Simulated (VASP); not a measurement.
# CdAu (P-6m2) in VASP: notebook, part 2 of 2

VASP 6.6.1. The steps go on from the part before.

### 3 Single point, PBEsol

This run uses another cell than the first one, of 18.28 Å³/atom, 1.124 times its volume.

The input, INCAR:

```
SYSTEM = CdAu
ALGO = Normal
EDIFF = 1E-7
ENCUT = 520
GGA = PS
ISIF = 2
ISMEAR = 0
LASPH = .TRUE.
LCHARG = .TRUE.
LELF = .TRUE.
LREAL = .FALSE.
LVHAR = .TRUE.
LWAVE = .FALSE.
NBANDS = 18
NELM = 80
PREC = Accurate
SIGMA = 0.15
```

The input, KPOINTS:

```
k-points
0
G
  18 18 10
  0 0 0
```

The input, POSCAR:

```
CdAu
1.0
    3.0288123484      0.0000000000      0.0000000000
   -1.5144061742      2.6230284370      0.0000000000
    0.0000000000      0.0000000000      4.6015363125
Cd Au
1 1
Direct
    0.0000000000      0.0000000000      0.0000000000
    0.3333333333      0.6666666667      0.5000000000
```

Potentials or basis: VASP PAW PBE potentials, release 64 (Cd, Au).

Command:

```console
$ cat potpaw_PBE.64/Cd/POTCAR potpaw_PBE.64/Au/POTCAR > POTCAR
$ mpirun -np 1 vasp_std > vasp.out
```

OUTCAR:

```text
SYSTEM = CdAu
   EDIFF = 1E-7
   ENCUT = 520
   GGA = PS
   ISIF = 2
   ISMEAR = 0
   LASPH = .TRUE.
   LREAL = .FALSE.
   NELM = 80
   PREC = Accurate

 ion  position               nearest neighbor table
   1  0.000  0.000  0.000-   2 2.89   2 2.89   2 2.89   2 2.89   2 2.89   2 2.89
   2  0.333  0.667  0.500-   1 2.89   1 2.89   1 2.89   1 2.89   1 2.89   1 2.89

  LATTYP: Found a hexagonal cell.
 ALAT       =     3.0288123484
 C/A-ratio  =     1.5192543424

  Lattice vectors:

 A1 = (   3.0288123484,   0.0000000000,   0.0000000000)
 A2 = (  -1.5144061742,   2.6230284370,   0.0000000000)
[... 192 lines left out ...]
      6      -2.4090      2.00000
[... 481 lines left out ...]
      5      -2.1837      2.00000
      6       0.2809      2.00000
[... 10 lines left out ...]
     17      15.9675      0.00000
     18      19.4841      0.00000

 [... further k-points ...]
[... 5 lines left out ...]
  --------------------------------------------------------------------------------------
  -------------------------------------------------------------------------------------
  Total        0.0791774      0.0791774      0.1218440      0.0000000      0.0000000     -0.0000000
  in kB        3.4700346      3.4700346      5.3399421      0.0000000      0.0000000     -0.0000000
  external PRESSURE =       4.0933371 kB  Pullay stress =       0.0000000 kB

 VOLUME and BASIS-vectors are now :
 -----------------------------------------------------------------------------
  energy-cutoff  :      520.00
  volume of cell :       36.56
      direct lattice vectors                 reciprocal lattice vectors
     3.028812348  0.000000000  0.000000000     0.330162415  0.190619359  0.000000000
    -1.514406174  2.623028437  0.000000000     0.000000000  0.381238719  0.000000000
     0.000000000  0.000000000  4.601536313     0.000000000  0.000000000  0.217318724

 POSITION                                       TOTAL-FORCE (eV/Angst)
 -----------------------------------------------------------------------------------
      0.00000      0.00000      0.00000         0.000000     -0.000000      0.000000
     -0.00000      1.74869      2.30077        -0.000000      0.000000      0.000000
 -----------------------------------------------------------------------------------
    total drift:                                0.000000     -0.000000     -0.000000

  FREE ENERGIE OF THE ION-ELECTRON SYSTEM (eV)
  ---------------------------------------------------
  free  energy   TOTEN  =        -5.3535354759 eV

  energy  without entropy=       -5.3444653603  energy(sigma->0) =       -5.34900042
```

OSZICAR:

```text
N       E                     dE             d eps       ncg     rms          rms(c)
DAV:   1     0.150981698007E+03    0.15098E+03   -0.12406E+04  8256   0.125E+03
DAV:   2    -0.262090295468E+01   -0.15360E+03   -0.14708E+03  8272   0.309E+02
DAV:   3    -0.580427219548E+01   -0.31834E+01   -0.31741E+01  9406   0.503E+01
DAV:   4    -0.581404083425E+01   -0.97686E-02   -0.97677E-02  9026   0.254E+00
DAV:   5    -0.581411161814E+01   -0.70784E-04   -0.70783E-04  8800   0.236E-01    0.889E+00
DAV:   6    -0.539946828864E+01    0.41464E+00   -0.12187E+00  8468   0.100E+01    0.577E+00
DAV:   7    -0.535945019315E+01    0.40018E-01   -0.71212E-02  8504   0.352E+00    0.311E+00
DAV:   8    -0.535412833646E+01    0.53219E-02   -0.22204E-02  9018   0.140E+00    0.337E-01
DAV:   9    -0.535357447924E+01    0.55386E-03   -0.20193E-03  8652   0.471E-01    0.131E-01
DAV:  10    -0.535353211604E+01    0.42363E-04   -0.20508E-04  8726   0.111E-01    0.314E-02
DAV:  11    -0.535353530124E+01   -0.31852E-05   -0.48250E-06  9040   0.192E-02    0.746E-03
DAV:  12    -0.535353542346E+01   -0.12222E-06   -0.49602E-07  8468   0.499E-03    0.831E-04
DAV:  13    -0.535353547589E+01   -0.52432E-07   -0.15797E-08  4540   0.117E-03
   1 F= -.53535355E+01 E0= -.53490004E+01  d E =-.907012E-02
```

It took 36 s on 1 thread of Intel Xeon 6975P-C (Granite Rapids), shared host; peak memory 0.28 GiB.

What came out:

| Quantity | Value |
| --- | --- |
| Free energy | -5.3535 eV |
| Pressure | 0.4 GPa |
| Band gap on the k mesh | none (metal or under the smearing width) |

Caveat: the PAW data sets were made with another functional, which shifts forces and pressure a little. The run has no spin-orbit coupling, so splittings on Au are missing.
